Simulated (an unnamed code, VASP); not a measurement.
# AlN in two plane-wave programs, part 2 of 2

Wanted: the spread between two codes on one cell, functional and k mesh. The cell is taken from a series of runs on this material, whose earlier steps may have relaxed, scaled, displaced or heated it; both programs get it as it stands.

VASP 6.6.1 and the unnamed code.

So far: The starting structure; VASP: zone-centre phonons, PBE, pair 1.

## 3. The unnamed code: zone-centre phonons, PBE, pair 1

Level of this step: the unnamed code beside VASP: Kohn-Sham DFT, plane waves, PBE (unnamed code).

The unnamed code runs on its PAW soft_1 files.

The same cell, functional and mesh now go to the unnamed code, which takes its cutoff from its data sets.

Contents of input.yaml:

```yaml
crystal:
  lattice:
    - [0.0, 2.2337136152, 2.113207896]
    - [2.2337136152, 0.0, 2.113207896]
    - [2.2337136152, 2.2337136152, 0.0]
  atoms:
    - { symbol: "N", position: [0.25, 0.25, 0.25] }
    - { symbol: Al, position: [0.0, 0.0, 0.0] }
kpoints:
  mp_grid: { grid: [12, 12, 12] }
hamiltonian:
  xc: pbe
  pseudopotentials: { kind: paw, paw: { folder: soft_1 } }
scf:
  occupations: { method: fixed }
output:
  eigenvalues: true
phonons:
  method: dfpt
  dielectric: true
  rigid_motions: translations
```

Run with:

```sh
dft run input.yaml --threads 4 --pin off --max-ram 10240MiB --backend cpu --events-out ev --progress --plain --runs-dir out
```

Numbers of over 12 decimals in the logs are rounded to 6 here.

Log:

```text
Engine: dft, aarch64-unknown-linux-gnu
Pseudopotentials: kind: paw
Pseudopotential: N, paw, valence charge 5, recommended cutoff 420 eV (normal), soft_1/N.paw
Pseudopotential: Al, paw, valence charge 3, recommended cutoff 420 eV (normal), soft_1/Al.paw
Functional definition: PBE
  parameter kappa = 0.804
  parameter beta = 0.066725
  exchange = pbe_x(kappa = kappa, mu = beta*pi^2/3)
  correlation = pbe_c(beta = beta)
Crystal: 2 atoms, lattice volume = 21.088 Å³
Basis set: ecut = 420 eV, 395 PW (Γ), exchange–correlation on 48×48×48 points (8 copies of the dense FFT grid, shifted against one another)
Bands: 8, of which v1, the nominal top of the filled ones, is band 4 counted from 1 (3 counted from 0)
Symmetry: 8 space group operations
k-points: 868 of 1728 (irreducible under 1 space group operation, time reversal used)
Non-local potential: N, projectors of the file, l = 0: 2, l = 1: 2, l = 2: 1
Non-local potential: Al, projectors of the file, l = 0: 2, l = 1: 2, l = 2: 1
PAW form: soft (Blöchl's): semilocal exchange-correlation on the pseudo side does not see the compensation charge
PAW one-centre angular grid: N, 110 points (default); XC on 64 Gauss nodes
PAW one-centre angular grid: Al, 110 points (default); XC on 64 Gauss nodes
Initial density: superposition of atomic densities (chi_scale 0.1, normalization cell, long waves kept (reshape's long-wave potential 0.00 eV rms))
Initial wavefunctions: pseudopotential atomic-orbital guess
Functional: x = pbe(κ = 0.804, μ = 0.219515), c = pbe(β = 0.066725)
SCF iter   1: F=—  HF=-925.617843 eV  |F-HF|=—  |Δ(HF+E_count)|=         —  Δρ=1.37e-1  dr2=4.86e0  ethr=3.10e-3  ⟨swp⟩=4.0  Hψ=44810  notcnv=0  defer=125
preconditioner: auto → none  [insulator: Δε(μ)=5.192 eV  Ē_g=16.420 eV  n_scr=0 (ndim 8)  ℏωp=22.9 eV  f_vac=0.000  ε∞_Penn≈2.9]
SCF iter   2: F=—  HF=-924.422154 eV  |F-HF|=—  |Δ(HF+E_count)|=    1.20e0  Δρ=7.78e-2  dr2=7.75e-1  ethr=3.10e-3  ⟨swp⟩=2.8  Hψ=21702  notcnv=0  defer=1284
SCF iter   3: F=—  HF=-924.206147 eV  |F-HF|=—  |Δ(HF+E_count)|=   2.16e-1  Δρ=2.32e-2  dr2=5.76e-2  ethr=3.10e-3  ⟨swp⟩=2.4  Hψ=15299  notcnv=0  defer=1503
SCF iter   4: F=—  HF=-924.199360 eV  |F-HF|=—  |Δ(HF+E_count)|=   6.79e-3  Δρ=1.33e-3  dr2=1.75e-4  ethr=7.21e-4  ⟨swp⟩=2.0  Hψ=10120  notcnv=0  defer=1736
SCF iter   5: F=—  HF=-924.199305 eV  |F-HF|=—  |Δ(HF+E_count)|=   5.55e-5  Δρ=4.04e-4  dr2=8.65e-6  ethr=2.18e-6  ⟨swp⟩=2.7  Hψ=11096  notcnv=0  defer=1736
SCF iter   6: F=—  HF=-924.199307 eV  |F-HF|=—  |Δ(HF+E_count)|=   2.02e-6  Δρ=2.70e-5  dr2=8.95e-8  ethr=1.08e-7  ⟨swp⟩=2.0  Hψ=9861  notcnv=0  defer=92
SCF iter   7: F=—  HF=-924.199307 eV  |F-HF|=—  |Δ(HF+E_count)|=   3.81e-7  Δρ=3.92e-6  dr2=1.76e-9  ethr=1.12e-9  ⟨swp⟩=2.9  Hψ=11285  notcnv=0  defer=50
SCF iter   8: F=-924.199307 eV  HF=-924.199307 eV  |F-HF|=2.50e-12  |Δ(HF+E_count)|=   3.43e-9  Δρ=2.17e-7  dr2=5.71e-12  ethr=1.25e-12  ⟨swp⟩=6.9  Hψ=38476  notcnv=0
SCF 1 converged in 8 iterations: F = -924.199307 eV  dr2 = 5.71e-12
  greatest PAW one-centre occupation: 0.789 electrons in one spin orbital (limit 2), on the N atom at site 0 (counted from 0), in its partial waves of l = 0
NSCF: frozen V_eff on 3 k-points
DFPT response loops at Γ: preconditioner auto → none (the input reference at scf.mixing.eps_inf says where Resta's filter doesn't serve); β = 0.50; Broyden in place of MSR1
SCF converged after 8 iterations
Free energy (F): -924.199307 eV
Harris-Foulkes:  -924.199307 eV  (|F-HF|=2.50e-12)
Internal energy: -924.199307 eV  (E = F + TS)
E sigma→0 (E₀):  -924.199307 eV
Fermi energy:    6.988543 eV
--- Per-component energies (eV) ---
  E_band       = 14.576467
  E_kinetic    = 156.154820
  E_local      = -210.006832  (includes V_loc(G=0)·N_el)
  E_nonlocal   = 44.548181
  E_hartree    = 77.351249
  E_xc         = -98.897837
  E_vxc        = -106.785951  (∫ρ·V_xc dr)
  E_paw        = -597.813877  (= ΣΔE_a)
  E_vpaw       = -24.037093  (= ΣTr[D̂ρ^β])
  E_aug_tail   = 0.000872  (compensation charges beyond the density's cutoff)
  E_ewald      = -295.535884
  E_smearing   = -0.000000  (= −TS)
  E_closure    = 0.000000  (closes the sum)
  Σ components = -924.199307   (vs F -924.199307, Δ=0.00e0)
--- Band table (eV; the first three rows and the last of 868) ---
  k-point 0: bands = ["-8.0502", "6.7820", "6.7820", "6.9885", "10.9154", "19.2718", "19.3367", "19.3367"]
  k-point 1: bands = ["-7.9497", "6.2506", "6.7342", "6.9029", "11.4073", "18.9823", "19.3951", "19.4552"]
  k-point 2: bands = ["-7.6587", "5.0030", "6.6082", "6.8263", "12.3486", "18.2990", "19.2557", "19.6881"]
  k-point 867: bands = ["-6.0392", "1.0557", "6.1521", "6.5813", "14.0106", "16.6433", "17.4192", "18.5657"]
--- Phonons (Γ-DFPT): 4 representative perturbations + reference, on 868 of 1728 k-points (Σ response iterations 12) ---
  k mesh reduced under 1 symmetry operation, with k and −k counted as one. Each operation leaves every solved perturbation unchanged. A smaller set is not considered because the run solves the response to a homogeneous field
  ASR residual: 8.410e-5 → 0.000e0 eV/Å²; symmetrization residual: 1.091e-6 eV/Å²
  ASR residual per site (eV/Å²): 8.41e-5 4.56e-5
  Γ frequencies (cm⁻¹): 0.00 0.00 0.00 625.24 651.73 651.73
  ε∞ (high-frequency dielectric tensor):
        4.597835    -0.000000    -0.000000
        0.000000     4.597835    -0.000000
        0.000000     0.000000     4.656019
  ε⁰ (static dielectric tensor: ions relaxed, cell fixed):
        8.516859    -0.000000    -0.000000
       -0.000000     8.516859     0.000000
        0.000000     0.000000     8.806437
  ε⁰ − ε∞ (ionic part):
        3.919023    -0.000000    -0.000000
       -0.000000     3.919023     0.000000
       -0.000000     0.000000     4.150418
  softest optical mode at Γ: 625.24 cm⁻¹; the repairs (sum rule, projections) moved no ω² at Γ by more than (1.33 cm⁻¹)²
  Born effective charges Z* (e; rows j = field, columns β = displacement):
    site 0:
        -2.56470    0.00000    0.00000
        -0.00000   -2.56470   -0.00000
         0.00000   -0.00000   -2.53205
    site 1:
         2.56470   -0.00000   -0.00000
         0.00000    2.56470    0.00000
         0.00000    0.00000    2.53205
  Z* charge neutrality: 8.604e-6 e pre-enforcement
  k-mesh period / interband length: 36.9 Å / 1.78 Å = 20.67 at k = (0.0000, 0.0000, 0.0000), direct gap 3.927 eV — 14 or more, which is no proof of convergence
  optical modes at Γ without the LO–TO term, one row a degenerate level:
      ω (cm⁻¹)  modes    IR ((D/Å)²/amu)
        625.24      1            16.0419
        651.73      2            32.9166
  optical modes at Γ + LO–TO along q̂ = [1.0000, 0.0000, 0.0000]:
      ω (cm⁻¹)  modes    IR ((D/Å)²/amu)
        625.24      1            16.0419
        651.73      1            16.4583
        887.02      1            16.4583
  optical modes at Γ + LO–TO along q̂ = [0.0000, 1.0000, 0.0000]:
      ω (cm⁻¹)  modes    IR ((D/Å)²/amu)
        625.24      1            16.0419
        651.73      1            16.4583
        887.02      1            16.4583
  optical modes at Γ + LO–TO along q̂ = [0.0000, 0.0000, 1.0000]:
      ω (cm⁻¹)  modes    IR ((D/Å)²/amu)
        651.73      2            32.9166
        859.89      1            16.0419
```

The job ended after 18 s (4 threads of Arm Neoverse V2, shared host; peak memory 0.73 GiB).

Reading the cycles: dr2 is the Hartree energy of the density residual (eV), the measure of convergence; HF is the Harris–Foulkes estimate of the energy, which meets the free energy F at convergence.

## 4. Comparison

Known differences besides the potentials themselves: fixed occupations in the unnamed code, narrow Gaussian smearing in VASP; the cutoff is 420 eV in the unnamed code and 600 eV in VASP. Total energies have different zeros and are not compared.

Compared:

```tsv
quantity	unnamed code	VASP	difference
ε∞ xx	4.60	4.59	+0.08 %
ε∞ yy	4.60	4.59	+0.08 %
ε∞ zz	4.66	4.65	+0.06 %
Born charge of N1 (mean of the diagonal) (e)	-2.55	-2.54	-0.01
Born charge of Al2 (mean of the diagonal) (e)	2.55	2.54	+0.01
optical mode 1 (cm⁻¹)	625.2	626.1	-0.13 %
optical mode 2 to 3 (cm⁻¹)	651.7	652.5	-0.12 %
```

Modes are paired by rising frequency, not by their patterns, so a pair may set unlike modes beside each other; they are those without the splitting of longitudinal modes.

## 5. VASP: zone-centre phonons, PBE, pair 2

Second derivatives magnify differences that forces hide, and they need a tight electronic threshold. The cell compared in this pair holds 21.21 Å³, against 21.09 Å³ for the pair before.

Contents of INCAR:

```
SYSTEM = AlN
PREC = Accurate
ENCUT = 600
EDIFF = 1E-08
NELM = 120
ISMEAR = 0
SIGMA = 0.01
LREAL = .FALSE.
ALGO = Normal
GGA = PE
NBANDS = 10
LORBIT = 11
LWAVE = .FALSE.
LCHARG = .FALSE.
ISIF = 2
IBRION = 8
LEPSILON = .TRUE.
LASPH = .TRUE.
GGA_COMPAT = .FALSE.
EFERMI = MIDGAP
KPAR = 2
```

Contents of POSCAR:

```
AlN
1.0
    0.0000000000      2.2170036194      2.1572330606
    2.2170036194      0.0000000000      2.1572330606
    2.2170036194      2.2170036194      0.0000000000
N Al
1 1
Direct
    0.2500000000      0.2500000000      0.2500000000
    0.0000000000      0.0000000000      0.0000000000
```

Contents of KPOINTS:

```
Automatic mesh
0
Gamma
12 12 12
0 0 0
```

Potentials, in the order of the species: N and Al (PBE family, release 64).

Run with:

```sh
mpirun -np 2 vasp_std
```

Log:

```text
[... set-up lines as in an earlier step ...]
 entering main loop
       N       E                     dE             d eps       ncg     rms          rms(c)
DAV:   1     0.146422159598E+02    0.14642E+02   -0.42645E+03  3292   0.756E+02
DAV:   2    -0.160879164938E+02   -0.30730E+02   -0.29649E+02  3958   0.160E+02
DAV:   3    -0.171851470959E+02   -0.10972E+01   -0.10957E+01  3940   0.302E+01
DAV:   4    -0.171909717973E+02   -0.58247E-02   -0.58242E-02  3698   0.227E+00
[...]
DAV:  12    -0.148444366005E+02   -0.73995E-07   -0.78868E-07  3596   0.782E-03    0.158E-03
DAV:  13    -0.148444365994E+02    0.11403E-08   -0.17447E-07  3728   0.252E-03    0.939E-04
DAV:  14    -0.148444366076E+02   -0.82037E-08   -0.14316E-08  1992   0.922E-04
   1 F= -.14844437E+02 E0= -.14844437E+02  d E =0.000000E+00
 Linear response reoptimize wavefunctions to high precision
DAV:   1    -0.148444366089E+02   -0.13022E-08   -0.23957E-09  3544   0.370E-04
DAV:   2    -0.148444366089E+02   -0.97202E-11   -0.16096E-11  1792   0.394E-05
 Linear response G [H, r] |phi>, progress :
  Direction:   1
[...]
first order change of Fermi-energy   0.84061E-06
 force on displaced ion       2 direction 1 : -14.108  -0.000  -0.000
 Born effective charge ion    2 direction 1 :   2.544   0.000   0.000
 Linear response progress:
  Degree of freedom:   4/  4
       N       E                     dE             d eps       ncg     rms          rms(c)
RMM:   1    -0.579177430209E-02   -0.57918E-02   -0.47717E-03 13168   0.693E-01
RMM:   2    -0.520335960164E-02    0.58841E-03   -0.29586E-04  8673   0.155E-01    0.818E-02
RMM:   3    -0.511568520050E-02    0.87674E-04   -0.49867E-05  8951   0.522E-02    0.457E-02
RMM:   4    -0.512272416799E-02   -0.70390E-05   -0.46797E-05  8840   0.523E-02    0.810E-03
RMM:   5    -0.511972616367E-02    0.29980E-05   -0.19174E-06  9050   0.127E-02    0.958E-04
RMM:   6    -0.511788326671E-02    0.18429E-05   -0.35443E-08  9284   0.162E-03    0.463E-04
RMM:   7    -0.511625519388E-02    0.16281E-05   -0.11340E-08  9204   0.813E-04    0.545E-05
RMM:   8    -0.511625468377E-02    0.51010E-09   -0.10994E-10  9428   0.853E-05    0.301E-05
 first order change of Fermi-energy   0.13380E-03
 force on displaced ion       2 direction 3 :  -0.000  -0.000 -13.563
 Born effective charge ion    2 direction 3 :   0.000   0.000   2.527
 Born effective charges drift removed
 Linear response finished
```

Parts of OUTCAR (step 5):

```text
  Total       -0.0410065     -0.0410065      0.3991117      0.0000000      0.0000000      0.0000000
  in kB       -3.0981582     -3.0981582     30.1540151      0.0000000      0.0000000      0.0000000
  external PRESSURE =       7.9858995 kB  Pullay stress =       0.0000000 kB

 POSITION                                       TOTAL-FORCE (eV/Angst)
 -----------------------------------------------------------------------------------
      1.10850      1.10850      1.07862        -0.000000     -0.000000     -0.000000
      0.00000      0.00000      0.00000         0.000000      0.000000      0.000000
 -----------------------------------------------------------------------------------
    total drift:                                0.000000      0.000000     -0.000000

 MACROSCOPIC STATIC DIELECTRIC TENSOR (including local field effects in DFT)
 ------------------------------------------------------
           4.604347     0.000000     0.000000
           0.000000     4.604347     0.000000
           0.000000     0.000000     4.628567
 ------------------------------------------------------

 MACROSCOPIC STATIC DIELECTRIC TENSOR IONIC CONTRIBUTION
 ------------------------------------------------------
           3.913765     0.000000     0.000000
           0.000000     3.913765     0.000000
           0.000000     0.000000     4.017782
 ------------------------------------------------------

[... 1 part as in an earlier step ...]

[... 1 further part left out ...]
```

## 6. The unnamed code: zone-centre phonons, PBE, pair 2

The same cell, functional and mesh now go to the unnamed code, which takes its cutoff from its data sets.

The cell is taken from a series of runs on this material, whose earlier steps may have relaxed, scaled, displaced or heated it; both programs get it as it stands.

input.yaml, the sections that differ from step 3:

```yaml
crystal:
  lattice:
    - [0.0, 2.2170036194, 2.1572330606]
    - [2.2170036194, 0.0, 2.1572330606]
    - [2.2170036194, 2.2170036194, 0.0]
  atoms:
    - { symbol: "N", position: [0.25, 0.25, 0.25] }
    - { symbol: Al, position: [0.0, 0.0, 0.0] }
# kpoints, hamiltonian, scf, output, phonons: as in step 3
```

Run with:

```sh
dft run input.yaml --threads 4 --pin off --max-ram 10240MiB --backend cpu --events-out ev --progress --plain --runs-dir out
```

Log:

```text
[...]
Crystal: 2 atoms, lattice volume = 21.206 Å³
Basis set: ecut = 420 eV, 411 PW (Γ), exchange–correlation on 48×48×48 points (8 copies of the dense FFT grid, shifted against one another)
Bands: 8, of which v1, the nominal top of the filled ones, is band 4 counted from 1 (3 counted from 0)
Symmetry: 8 space group operations
k-points: 868 of 1728 (irreducible under 1 space group operation, time reversal used)
[...]
optical modes at Γ + LO–TO along q̂ = [1.0000, 0.0000, 0.0000]:
      ω (cm⁻¹)  modes    IR ((D/Å)²/amu)
[...]
optical modes at Γ + LO–TO along q̂ = [0.0000, 1.0000, 0.0000]:
      ω (cm⁻¹)  modes    IR ((D/Å)²/amu)
[...]
644.31      1            16.3361
        878.47      1            16.3361
  optical modes at Γ + LO–TO along q̂ = [0.0000, 0.0000, 1.0000]:
      ω (cm⁻¹)  modes    IR ((D/Å)²/amu)
        644.31      2            32.6723
        865.34      1            16.1084
[key lines of the parts left out:]
SCF converged after 8 iterations
Free energy (F): -924.212199 eV
Fermi energy:    6.854528 eV
```

Wall time 18 s (4 threads of Arm Neoverse V2, shared host); peak memory 0.73 GiB.

## 7. Differences

Both answers:

```tsv
quantity	unnamed code	VASP	difference
ε∞ xx	4.61	4.60	+0.07 %
ε∞ yy	4.61	4.60	+0.07 %
ε∞ zz	4.63	4.63	+0.07 %
Born charge of N1 (mean of the diagonal) (e)	-2.55	-2.54	-0.01
Born charge of Al2 (mean of the diagonal) (e)	2.55	2.54	+0.01
optical mode 1 (cm⁻¹)	631.7	632.5	-0.13 %
optical mode 2 to 3 (cm⁻¹)	644.3	645.1	-0.12 %
```

Modes are paired by rising frequency, not by their patterns, so a pair may set unlike modes beside each other; they are those without the splitting of longitudinal modes.

## 8. Results

| Property | Result |
| --- | --- |
| r.m.s. difference of the optical zone-centre modes, each program's sorted by frequency (zone-centre phonons, PBE, pair 1) | 0.79 cm⁻¹ |
| r.m.s. difference of the optical zone-centre modes, each program's sorted by frequency (zone-centre phonons, PBE, pair 2) | 0.80 cm⁻¹ |

What this shows: The r.m.s. difference of the optical zone-centre modes, each program's sorted by frequency is 0.79 cm⁻¹ (zone-centre phonons, PBE, pair 1). Such differences can come from data sets, numerical settings and the points named under the comparisons, not from the functional's error against experiment.

[Lines on the potential files, build, host, timing and source positions are cut from VASP's logs without a mark.]

[Logs are printed without paths, hosts, clocks, repeated set-up lines and the standing remarks that a program may print on its own settings, such as how far it seeks lower states.]

[Hosts, paths, dates, database ids (printed as entryN), source tags and the programs' standing remarks are cut or masked in the printed files.]

[VASP runs that did not converge can be left out without a line of their own.]
